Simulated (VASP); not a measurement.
# Si30Ge (a cell with a defect) in VASP: settings compared

The runs below take Si30Ge (a cell with a defect) through single point, with PBE, LDA.

Everything below comes from runs of VASP 6.6.1. Logs are shortened: lines on timing, memory, paths and dates and some standing lists are left out, and cuts for length are marked.

### 1 The cell of the first run

The cell holds a defect, 31 atoms: a = 9.474 Å, b = 9.474 Å, c = 9.474 Å, α = 109.47°, β = 109.47°, γ = 109.47°.

### 2 Single point, PBE

INCAR reads:

```
PREC = Accurate
ENCUT = 410
EDIFF = 1E-6
ISMEAR = -1
SIGMA = 0.01
LREAL = Auto
LASPH = True
NELM = 120
ALGO = Normal
ISIF = 2
LWAVE = False
LCHARG = False
GGA = PE
NBANDS = 88
GGA_COMPAT = False
```

KPOINTS reads:

```
Automatic mesh
0
Gamma
  1 1 1
```

POSCAR reads:

```
Si30Ge
1.0
   -5.4697269702      5.4697269702      5.4697269702
    5.4697269702     -5.4697269702      5.4697269702
    5.4697269702      5.4697269702     -5.4697269702
Si Ge
30 1
Direct
   -0.0033829441     -0.0038361258      0.2516139338
    0.0138968056      0.2632279215      0.0278750520
   -0.0041086366      0.4947826566      0.7496146528
    0.0149828605      0.7375201372      0.5003383080
    0.2510455177      0.0002491518      0.0003830652
    0.2453179615      0.2449709919      0.7489136455
    0.2561278247      0.7538353936      0.2497615932
    0.5066382152      0.0044362257      0.7507289006
    0.4878486344      0.2619591380      0.5001272343
    0.5053077274      0.5056519644      0.2473628083
    0.4861691715      0.7356352118     -0.0273263618
    0.7508181338     -0.0000623040      0.5002109850
    0.7464535342      0.2455138231      0.2511147231
    0.7509033157      0.5001023415      0.0001291699
    0.7583135811      0.7588287629      0.7534077518
    0.0025430121     -0.0107871594      0.5003226499
    0.0101662775      0.2598241183      0.2849062631
    0.0036727683      0.5017512883      0.0059556461
    0.0040673830      0.7471399862      0.7494247994
    0.2484774422      0.0032042137      0.2511442378
    0.2527735081      0.2532147196      0.0055642344
    0.2255567430      0.4751921832      0.7151453595
    0.2757075936      0.7416836395      0.5002516871
    0.4980329669     -0.0038533870     -0.0054144710
    0.4975762123      0.2523824878      0.7492325495
    0.4995645232      0.7487416068      0.2363761803
    0.7634678110      0.0127847123      0.7641308087
    0.7397788424      0.2517511606      0.5004276043
    0.7550196838      0.4980750025      0.2511948680
    0.7473360300      0.7478665740     -0.0050030955
    0.4816590266      0.5282076424      0.5003836636
```

Potentials or basis: VASP PAW PBE potentials, release 64 (Si, Ge_d).

Command:

```bash
$ cat potpaw_PBE.64/Si/POTCAR potpaw_PBE.64/Ge_d/POTCAR > POTCAR
$ mpirun -np 1 vasp_gam > vasp.out
```

OUTCAR:

```text
PREC = Accurate
   ENCUT = 410
   EDIFF = 1E-6
   ISMEAR = -1
   LREAL = Auto
   LASPH = True
   NELM = 120
   ISIF = 2
   GGA = PE

 ion  position               nearest neighbor table
   1  0.997  0.996  0.252-  16 2.36  17 2.36  20 2.37  30 2.38
   2  0.014  0.263  0.028-  18 2.37  21 2.37  27 2.42  17 2.46
   3  0.996  0.495  0.750-  22 2.36  28 2.37  19 2.37  18 2.38
   4  0.015  0.738  0.500-  29 2.37  19 2.37  16 2.43  23 2.46
   5  0.251  0.000  0.000-  24 2.37  19 2.37  20 2.37  21 2.38
   6  0.245  0.245  0.749-  16 2.36  22 2.36  25 2.37  21 2.38
[... 8 lines left out ...]
  15  0.758  0.759  0.753-  27 2.36  30 2.36  19 2.38  31 2.43
  16  0.003  0.989  0.500-   6 2.36   1 2.36  12 2.42   4 2.43
  17  0.010  0.260  0.285-  13 2.36   1 2.36   2 2.46
  18  0.004  0.502  0.006-   7 2.36   2 2.37  14 2.37   3 2.38
  19  0.004  0.747  0.749-   3 2.37   4 2.37   5 2.37  15 2.38
  20  0.248  0.003  0.251-   9 2.36   1 2.37   5 2.37   7 2.38
  21  0.253  0.253  0.006-  10 2.36   2 2.37   5 2.38   6 2.38
  22  0.226  0.475  0.715-   3 2.36   6 2.36  11 2.46
  23  0.276  0.742  0.500-   7 2.36   8 2.36   4 2.46
  24  0.498  0.996  0.995-   8 2.36  11 2.37   5 2.37  13 2.38
  25  0.498  0.252  0.749-   9 2.36   6 2.37  14 2.37   8 2.38
  26  0.500  0.749  0.236-  10 2.36   7 2.37  11 2.42  12 2.42
  27  0.763  0.013  0.764-  15 2.36   8 2.37   2 2.42  12 2.42
  28  0.740  0.252  0.500-   3 2.37  13 2.37   9 2.42  12 2.42
  29  0.755  0.498  0.251-  13 2.37   4 2.37  14 2.37  10 2.38
  30  0.747  0.748  0.995-  15 2.36  11 2.37  14 2.38   1 2.38
  31  0.482  0.528  0.500-  10 2.43  15 2.43   9 2.54

  LATTYP: Found a body centered cubic cell.
 ALAT       =    10.9394539404

  Lattice vectors:

 A1 = (  -5.4697269702,   5.4697269702,   5.4697269702)
 A2 = (   5.4697269702,  -5.4697269702,   5.4697269702)
 A3 = (   5.4697269702,   5.4697269702,  -5.4697269702)

Analysis of symmetry for initial positions (statically):
=====================================================================
 Subroutine PRICEL returns:
 Original cell was already a primitive cell.

 Routine SETGRP: Setting up the symmetry group for a
 body centered cubic supercell.

 Subroutine GETGRP returns: Found  1 space group operations
 (whereof  1 operations were pure point group operations)
 out of a pool of 48 trial point group operations.

The static configuration has the point symmetry C_1 .

Analysis of symmetry for dynamics (positions and initial velocities):
=====================================================================
 Subroutine PRICEL returns:
 Original cell was already a primitive cell.

 Routine SETGRP: Setting up the symmetry group for a
 body centered cubic supercell.

 Subroutine GETGRP returns: Found  1 space group operations
 (whereof  1 operations were pure point group operations)
 out of a pool of 48 trial point group operations.

The dynamic configuration has the point symmetry C_1 .

 Subroutine INISYM returns: Found  1 space group operations
 (whereof  1 operations are pure point group operations),
 and found     1 'primitive' translations

----------------------------------------------------------------------------------------

                                     Primitive cell

  volume of cell :     654.5713

  direct lattice vectors                    reciprocal lattice vectors
    -5.469726970  5.469726970  5.469726970     0.000000000  0.091412241  0.091412241
     5.469726970 -5.469726970  5.469726970     0.091412241  0.000000000  0.091412241
     5.469726970  5.469726970 -5.469726970     0.091412241  0.091412241  0.000000000

  length of vectors
     9.473845016  9.473845016  9.473845016     0.129276431  0.129276431  0.129276431

  position of ions in fractional coordinates (direct lattice)
     0.996617056  0.996163874  0.251613934
     0.013896806  0.263227921  0.027875052
     0.995891363  0.494782657  0.749614653
     0.014982860  0.737520137  0.500338308
     0.251045518  0.000249152  0.000383065
     0.245317961  0.244970992  0.748913645
[... 23 lines left out ...]
     0.747336030  0.747866574  0.994996904
     0.481659027  0.528207642  0.500383664

  ion indices of the primitive-cell ions
   primitive index   ion index
                 1           1
                 2           2
                 3           3
                 4           4
                 5           5
                 6           6
[... 23 lines left out ...]
                30          30
                31          31

----------------------------------------------------------------------------------------

 KPOINTS: Automatic mesh

Automatic generation of k-mesh.
 Grid dimensions read from file:
 generate k-points for:    1    1    1

 Generating k-lattice:

  Cartesian coordinates                     Fractional coordinates (reciprocal lattice)
     0.000000000  0.091412241  0.091412241     1.000000000  0.000000000  0.000000000
     0.091412241  0.000000000  0.091412241     0.000000000  1.000000000  0.000000000
     0.091412241  0.091412241  0.000000000     0.000000000  0.000000000  1.000000000

  Length of vectors
     0.129276431  0.129276431  0.129276431

  Shift w.r.t. Gamma in fractional coordinates (k-lattice)
     0.000000000  0.000000000  0.000000000

 Subroutine IBZKPT returns following result:
 ===========================================

 Found      1 irreducible k-points:

 Following reciprocal coordinates:
            Coordinates               Weight
  0.000000  0.000000  0.000000      1.000000
   k-points           NKPTS =      1   k-points in BZ     NKDIM =      1   number of bands    NBANDS=     88
   number of dos      NEDOS =    301   number of ions     NIONS =     31
   total plane-waves  NPLWV = 262144
   dimension x,y,z NGX =    64 NGY =   64 NGZ =   64
   dimension x,y,z NGXF=   128 NGYF=  128 NGZF=  128
   ions per type =              30   1
   NGX,Y,Z   is equivalent  to a cutoff of  11.23, 11.23, 11.23 a.u.
   NGXF,Y,Z  is equivalent  to a cutoff of  22.46, 22.46, 22.46 a.u.
 SYSTEM =  unknown system
   PREC   = accura    normal or accurate (medium, high low for compatibility)
   ISTART =      0    job   : 0-new  1-cont  2-samecut
   ICHARG =      2    charge: 1-file 2-atom 10-const
   ISPIN  =      1    spin polarized calculation?
   LNONCOLLINEAR =      F non collinear calculations
   LSORBIT =      F    spin-orbit coupling
   LASPH  =      T    aspherical Exc in radial PAW
   ENCUT  =  410.0 eV  30.13 Ry    5.49 a.u.  15.64 15.64 15.64*2*pi/ulx,y,z
   NELM   =    120;   NELMIN=  2; NELMDL= -5     # of ELM steps
   EDIFF  = 0.1E-05   stopping-criterion for ELM
   LREAL  =      T    real-space projection
   EDIFFG = 0.1E-04   stopping-criterion for IOM
   NSW    =      0    number of steps for IOM
   IBRION =     -1    ionic relax: 0-MD 1-quasi-New 2-CG
   NFREE  =      0    steps in history (QN), initial steepest desc. (CG)
   ISIF   =      2    stress and relaxation
   ISYM   =      2    0-nonsym 1-usesym 2-fastsym
   POTIM  = 0.5000    time-step for ionic-motion
   TEBEG  =    0.0;   TEEND  =   0.0 temperature during run
   PSTRESS=    0.0 pullay stress
   NELECT =     134.0000    total number of electrons
   NUPDOWN=      -1.0000    fix difference up-down
   EMIN   =  10.00;   EMAX   =-10.00  energy-range for DOS
   EFERMI =   0.00;   METHOD = LEGACY
   ISMEAR =    -1;   SIGMA  =   0.01  broadening in eV -4-tet -1-fermi 0-gaus
   EFERMI_NEDOS =   21; number of points for ismear=-14 and -15
   IALGO  =     38    algorithm
   IMIX   =      4    mixing-type and parameters
     AMIX     =   0.40;   BMIX     =  1.00
     AMIX_MAG =   1.60;   BMIX_MAG =  1.00
  volume/ion in A,a.u.               =      21.12       142.49
  Fermi-wavevector in a.u.,A,eV,Ry     =   0.964845  1.823292 12.666010  0.930925
  Thomas-Fermi vector in A             =   2.094511
   LORBIT       =      0    0 simple, 1 ext, 2 COOP (PROOUT), +10 PAW based schemes
   GGA     = PE    functional components
   LHFCALC =     F    Hartree Fock is set to
   AEXX    =    0.0000 exact exchange contribution
   IVDW    =     0    specifies the selected vdW correction
   LEPSILON=     F    determine dielectric tensor
   LRPA    =     F    only Hartree local field effects (RPA)
 non-spin polarized calculation
  energy-cutoff  :      410.00
  volume of cell :      654.57
 maximum number of plane-waves:      6240
 NGX is ok and might be reduce to    64
   NGX = 31   NGY = 31   NGZ = 31

 number of electron     133.9999996 magnetization

 Free energy of the ion-electron system (eV)
  ---------------------------------------------------
  ext. energy  EPLUGINS =         0.00000000
  ---------------------------------------------------
  free energy    TOTEN  =      -160.59503964 eV

  energy without entropy =     -160.59366062  energy(sigma->0) =     -160.59435013

 E-fermi :   5.9496     XC(G=0):  -9.2413

 val. band max:        5.8975171001   @ k =   0.0000   0.0000   0.0000
 cond. band min:       6.0024687232   @ k =   0.0000   0.0000   0.0000
 fundamental gap:      0.1049516231
 Fermi energy:         5.9496129577

 k-point     1 :       0.0000    0.0000    0.0000
  band No.  band energies     occupation
      1     -18.6364      2.00000
      2     -18.6197      2.00000
      3     -18.6129      2.00000
      4     -18.5975      2.00000
      5     -18.5801      2.00000
      6      -6.3610      2.00000
[... 71 lines left out ...]
     78       7.7730      0.00000
     79       7.7749      0.00000
 [bands above 79 left out]

------------------------ aborting loop because EDIFF is reached ----------------------------------------

  FORCE on cell =-STRESS in cart. coord.  units (eV):
  Direction    XX          YY          ZZ          XY          YZ          ZX
  --------------------------------------------------------------------------------------
  -------------------------------------------------------------------------------------
  Total       -9.0380245     -9.0534573      5.5205483      0.2726579      0.1101785     -0.1054233
  in kB      -22.1221412    -22.1599156     13.5125048      0.6673779      0.2696812     -0.2580419
  external PRESSURE =     -10.2565173 kB  Pullay stress =       0.0000000 kB

 VOLUME and BASIS-vectors are now :
 -----------------------------------------------------------------------------
  energy-cutoff  :      410.00
  volume of cell :      654.57
      direct lattice vectors                 reciprocal lattice vectors
    -5.469726970  5.469726970  5.469726970     0.000000000  0.091412241  0.091412241
     5.469726970 -5.469726970  5.469726970     0.091412241  0.000000000  0.091412241
     5.469726970  5.469726970 -5.469726970     0.091412241  0.091412241  0.000000000

 POSITION                                       TOTAL-FORCE (eV/Angst)
 -----------------------------------------------------------------------------------
      1.37378      1.37874      9.52371         0.009334      0.017479     -0.077552
      1.51624     -1.21130      1.36333         0.110666      0.147295      0.062254
      1.35926      6.84112      4.05339        -0.116528     -0.069204     -0.073550
      6.68880     -1.21537      1.37927        -0.142803      0.140894     -0.028335
     -1.36969      1.37388      1.37242        -0.093889      0.030836     -0.067679
      4.09446      4.09825     -1.41461        -0.018183     -0.007882     -0.075912
[... 23 lines left out ...]
      5.44526      5.43946      2.73599         0.023707     -0.154451     -0.103058
      2.99157      2.48235      2.78673         0.194620     -0.197302     -0.313268
 -----------------------------------------------------------------------------------
    total drift:                                0.003241     -0.008087      0.001646

  FREE ENERGIE OF THE ION-ELECTRON SYSTEM (eV)
  ---------------------------------------------------
  free  energy   TOTEN  =      -160.5950396450 eV

  energy  without entropy=     -160.5936606170  energy(sigma->0) =     -160.59435013
```

Run time: 1.8 min. Hardware: 1 thread of Intel Xeon (Emerald Rapids), shared host; peak memory 0.51 GiB.

What came out:

| Item | Value |
| --- | --- |
| Free energy | -160.5950 eV |
| Pressure | -1.0 GPa |
| Largest force | 0.418 eV/Å |

Forces on the atoms (eV/Å):
```
Si   0.009  0.017 -0.078
Si   0.111  0.147  0.062
Si  -0.117 -0.069 -0.074
Si  -0.143  0.141 -0.028
Si  -0.094  0.031 -0.068
Si  -0.018 -0.008 -0.076
Si  -0.060  0.197  0.100
Si  -0.196  0.060  0.098
Si   0.039 -0.028 -0.101
Si  -0.012 -0.054  0.228
Si  -0.154 -0.110  0.064
Si   0.000  0.002 -0.023
Si   0.063  0.115 -0.071
Si  -0.034  0.090 -0.069
Si   0.046  0.013  0.223
Si   0.016 -0.016  0.016
Si   0.059  0.069  0.199
Si   0.034  0.084  0.026
Si  -0.074 -0.018  0.039
Si   0.258  0.018  0.096
Si   0.155 -0.022 -0.106
Si  -0.061 -0.054  0.194
Si  -0.019  0.025 -0.290
Si  -0.081 -0.034  0.023
Si  -0.016 -0.258  0.092
Si  -0.025 -0.046 -0.011
Si   0.043  0.029 -0.011
Si   0.036 -0.043 -0.079
Si   0.016  0.075  0.038
Si   0.024 -0.154 -0.103
Ge   0.195 -0.197 -0.313
```

Levels at points of the mesh, in eV from the Fermi level:
```
           k point  band 65  band 66  band 67  band 68  band 69  band 70
(0.00, 0.00, 0.00)    -1.10    -1.02    -0.05     0.05     0.08     0.13
```

Caveat: the k points lie up to 0.81 Å⁻¹ apart, too coarse for converged energies, forces and pressures.

### 3 Single point, LDA

INCAR reads:

```
PREC = Accurate
ENCUT = 410
EDIFF = 1E-6
ISMEAR = -1
SIGMA = 0.01
LREAL = Auto
LASPH = T
NELM = 120
ALGO = Normal
ISIF = 2
LWAVE = F
LCHARG = T
LELF = T
LVHAR = T
NBANDS = 88
NELECT = 136.0
GGA_COMPAT = F
```

KPOINTS reads:

```
Automatic mesh
0
Gamma
  1 1 1
  0.25 0.25 0.25
```

POSCAR reads:

```
Si30Ge
1.0
   -5.4697269702      5.4697269702      5.4697269702
    5.4697269702     -5.4697269702      5.4697269702
    5.4697269702      5.4697269702     -5.4697269702
Si Ge
30 1
Direct
   -0.0046086882     -0.0062079174      0.2446559079
    0.0060022411      0.2524279677      0.0133185673
   -0.0007602418      0.4996535502      0.7536484189
    0.0103299894      0.7479985037      0.5024111146
    0.2506027039      0.0000583788     -0.0002000238
    0.2472220662      0.2565211021      0.7429931425
    0.2532225895      0.7468603364      0.2605456156
    0.5012676863      0.0054346632      0.7505392685
    0.4950996454      0.2550324533      0.4963352848
    0.5054485849      0.4996494218      0.2466474419
    0.4903334448      0.7427986330     -0.0138112158
    0.7502202053     -0.0006954671      0.4994196169
    0.7619334025      0.2512607846      0.2540319180
    0.7507504340      0.4996185690     -0.0011574697
    0.7398463887      0.7443168406      0.7410122775
    0.0011927481     -0.0037449799      0.4980574504
    0.0265568253      0.2622001499      0.2782370805
    0.0027379530      0.4996294939      0.0058406669
   -0.0038937625      0.7483967856      0.7487309323
    0.2494805427     -0.0046454667      0.2509462401
    0.2517868344      0.2525664395     -0.0032691075
    0.2354394023      0.4997305274      0.7218371335
    0.2640003635      0.7369993925      0.5156948799
    0.5045817967      0.0030658679      0.0014908088
    0.4988036388      0.2534011746      0.7471936380
    0.4989113722      0.7467663230      0.2438786670
    0.7538077828      0.0039620252      0.7552522753
    0.7473141969      0.2509573773      0.4999801811
    0.7566060917      0.4996363999      0.2504824537
    0.7450183542      0.7458060867     -0.0065878102
    0.4565513467      0.4997528717      0.4838053514
```

Potentials or basis: VASP PAW LDA potentials, release 64 (Si, Ge_d).

Command:

```bash
$ cat potpaw_LDA.64/Si/POTCAR potpaw_LDA.64/Ge_d/POTCAR > POTCAR
$ mpirun -np 1 vasp_std > vasp.out
```

It took 69 s on 1 thread of Intel Xeon (Emerald Rapids), shared host; peak memory 0.38 GiB.

The run converged. Its results:

```
Free energy   : -166.1699 eV
Largest force : 0.163 eV/Å
```

Forces in eV/Å, atoms in the order of the input:
```
Si   0.001  0.011  0.000
Si  -0.008 -0.011  0.019
Si  -0.006 -0.017  0.007
Si   0.009 -0.007 -0.009
Si  -0.006 -0.003 -0.003
Si  -0.023  0.004 -0.005
Si  -0.020 -0.011  0.007
Si   0.001  0.009  0.000
Si   0.021 -0.021  0.008
Si   0.035  0.003 -0.035
Si   0.004  0.006  0.027
Si   0.004 -0.002  0.008
Si   0.009 -0.007 -0.008
Si   0.000 -0.001 -0.001
Si  -0.006 -0.023 -0.022
Si   0.005 -0.005  0.006
Si  -0.041 -0.062 -0.054
Si   0.007  0.006 -0.006
Si  -0.003  0.003  0.009
Si   0.014 -0.005  0.011
Si   0.021  0.013 -0.010
Si   0.044  0.063 -0.047
Si   0.054 -0.061  0.042
Si  -0.008 -0.005 -0.006
Si   0.001  0.004  0.009
Si   0.009  0.012 -0.022
Si  -0.012 -0.005 -0.014
Si  -0.011  0.003  0.002
Si  -0.007 -0.005  0.006
Si  -0.007 -0.001 -0.001
Ge  -0.083  0.115  0.081
```

Levels at points of the mesh, in eV from the Fermi level:
| k point | band 66 | band 67 | band 68 | band 69 | band 70 | band 71 |
| --- | --- | --- | --- | --- | --- | --- |
| (0.25, 0.25, 0.25) | -1.11 | -0.18 | -0.09 | 0.09 | 0.86 | 0.89 |

Caveat: the k points lie up to 0.81 Å⁻¹ apart, too coarse for converged energies, forces and pressures; the cell carries a net charge on a neutralising background, which shifts energy and pressure; the cell is charged against a uniform background, so pressure and absolute levels hang on convention.
